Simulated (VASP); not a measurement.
Wanted: the native input for a VASP 6.6.1 run.

| Property | Result |
| --- | --- |
| Task | single point |
| Functional | r2SCAN |
| Potentials or basis | VASP PAW PBE potentials, release 64 (Y_sv, Tl_d) |
| Cutoff | 520 eV |
| k mesh | 11 × 11 × 11 |
| Occupations | fermi-dirac, width 0.08 eV |
| Spin | no spin polarisation |
| Dipole correction | no |
| Further INCAR settings | ALGO = Normal; EDIFF = 1e-06; NBANDS = 19 |

YTl:

```
CELL_PARAMETERS angstrom
3.77760 -0.05666 -0.05666
-0.05666 3.77760 -0.05666
-0.05666 -0.05666 3.77760
ATOMIC_POSITIONS crystal
Y 0.50000 0.50000 0.50000
Tl 0.00000 0.00000 0.00000
```

The cell comes from a database or a generator and needn't be the stable form of this composition.

The cell isn't the ideal one: equal xy, yz and zx shear strains of -3 %.

The input as run:

POSCAR

```
YTl
1.0
    3.7776031300     -0.0566640470     -0.0566640470
   -0.0566640470      3.7776031300     -0.0566640470
   -0.0566640470     -0.0566640470      3.7776031300
Y Tl
1 1
Direct
    0.5000000000      0.5000000000      0.5000000000
    0.0000000000      0.0000000000      0.0000000000
```

INCAR.step1

```
SYSTEM = YTl
PREC     = Accurate       ! precision mode
ENCUT    = 520            ! plane-wave cutoff, eV
ISMEAR   = -1             ! smearing method
SIGMA    = 0.08           ! smearing width, eV
LREAL    = .FALSE.        ! projectors in reciprocal space
LASPH    = .TRUE.         ! aspherical terms in the spheres
NELM     = 100            ! most SCF steps
NBANDS   = 19             ! bands
GGA      = PE             ! functional
ALGO     = Normal         ! electronic algorithm
EDIFF    = 1E-4           ! SCF threshold, eV
LWAVE    = .TRUE.         ! write WAVECAR
LCHARG   = .FALSE.        ! write CHGCAR
```

INCAR.step2

```
SYSTEM = YTl
PREC     = Accurate       ! precision mode
ENCUT    = 520            ! plane-wave cutoff, eV
EDIFF    = 1E-6           ! SCF threshold, eV
ISMEAR   = -1             ! smearing method
SIGMA    = 0.08           ! smearing width, eV
LREAL    = .FALSE.        ! projectors in reciprocal space
LASPH    = .TRUE.         ! aspherical terms in the spheres
NELM     = 100            ! most SCF steps
ALGO     = Normal         ! electronic algorithm
ISIF     = 2              ! what is computed and relaxed
LWAVE    = .FALSE.        ! write WAVECAR
LCHARG   = .FALSE.        ! write CHGCAR
METAGGA  = R2SCAN         ! meta-GGA
LMIXTAU  = .TRUE.       
NBANDS   = 19             ! bands
ISTART   = 1
```

KPOINTS

```
regular mesh
0
G
  11 11 11
  0 0 0
```

Potentials or basis: VASP PAW PBE potentials, release 64 (Y_sv, Tl_d).

The run is started by

```sh
$ cat potpaw_PBE.64/Y_sv/POTCAR potpaw_PBE.64/Tl_d/POTCAR > POTCAR
$ cp INCAR.step1 INCAR
$ mpirun -np 1 vasp_std > vasp.out
$ cp INCAR.step2 INCAR
$ mpirun -np 1 vasp_std > vasp.out
```

Results of the run:

```
Pressure               : 0.4 GPa
Band gap on the k mesh : none (metal or under the smearing width)
```

Caveat: the PAW data sets were made with another functional, which shifts forces and pressure a little.

Wall time 4 min on 1 thread of AMD EPYC 9R45 (Zen 5), on a shared host, peak memory 0.28 GiB.
